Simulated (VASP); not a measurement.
Write the native input for VASP 6.6.1 that does the following.

```
Task                   : electric field gradients
Functional             : PBEsol
Potentials or basis    : VASP PAW PBE potentials, release 64 (Cu, Pd)
Cutoff                 : 520 eV
k mesh                 : 11 × 11 × 11
Occupations            : fermi-dirac, width 0.05 eV
Spin                   : no spin polarisation
Dipole correction      : no
Further INCAR settings : ALGO = Normal; EDIFF = 1e-08; NBANDS = 30
```

The structure of Cu3Pd lies in POSCAR:

```
Cu3Pd
1.0
    3.7214841572      0.0000000000      0.0000000000
    0.0000000000      3.7214841572      0.0000000000
    0.0000000000      0.0000000000      3.6832324943
Cu Pd
3 1
Direct
    0.0000000000      0.5000000000      0.5000000000
    0.5000000000      0.0000000000      0.5000000000
    0.5000000000      0.5000000000      0.0000000000
    0.0000000000      0.0000000000      0.0000000000
```

One way to write it, as run:

INCAR

```
ALGO     = Normal         # electronic algorithm
EDIFF    = 1E-8           # SCF threshold, eV
ENCUT    = 520            # plane-wave cutoff, eV
GGA      = PS             # functional
ISIF     = 2              # what is computed and relaxed
ISMEAR   = -1             # smearing method
LASPH    = True           # aspherical terms in the spheres
LCHARG   = False          # write CHGCAR
LEFG     = True         
LREAL    = False          # projectors in reciprocal space
LWAVE    = False          # write WAVECAR
NBANDS   = 30             # bands
NELM     = 80             # most SCF steps
PREC     = Accurate       # precision mode
SIGMA    = 0.05           # smearing width, eV
```

KPOINTS

```
k-points
0
Gamma
  11 11 11
```

Potentials or basis: VASP PAW PBE potentials, release 64 (Cu, Pd).

Launch:

```sh
$ cat potpaw_PBE.64/Cu/POTCAR potpaw_PBE.64/Pd/POTCAR > POTCAR
$ mpirun -np 1 vasp_std > vasp.out
```

Results of the run:

```
Pressure                                : -6.5 GPa
Band gap on the k mesh                  : zero (an odd number of electrons rules out a gap without spin polarisation)
Largest electric field gradient by atom : Cu +25.9, +25.0 (each value once); Pd -0.6 V/Å²
```

Caveat: the cell stands under tension; without QUAD_EFG the Cq values of the log hold for a quadrupole moment of 1 mb, not for the nuclei; the PAW data sets were made with another functional, which shifts forces and pressure a little.

Run time: 5.5 min on 1 thread of Intel Xeon 8259CL (shared host), peak memory 0.28 GiB.
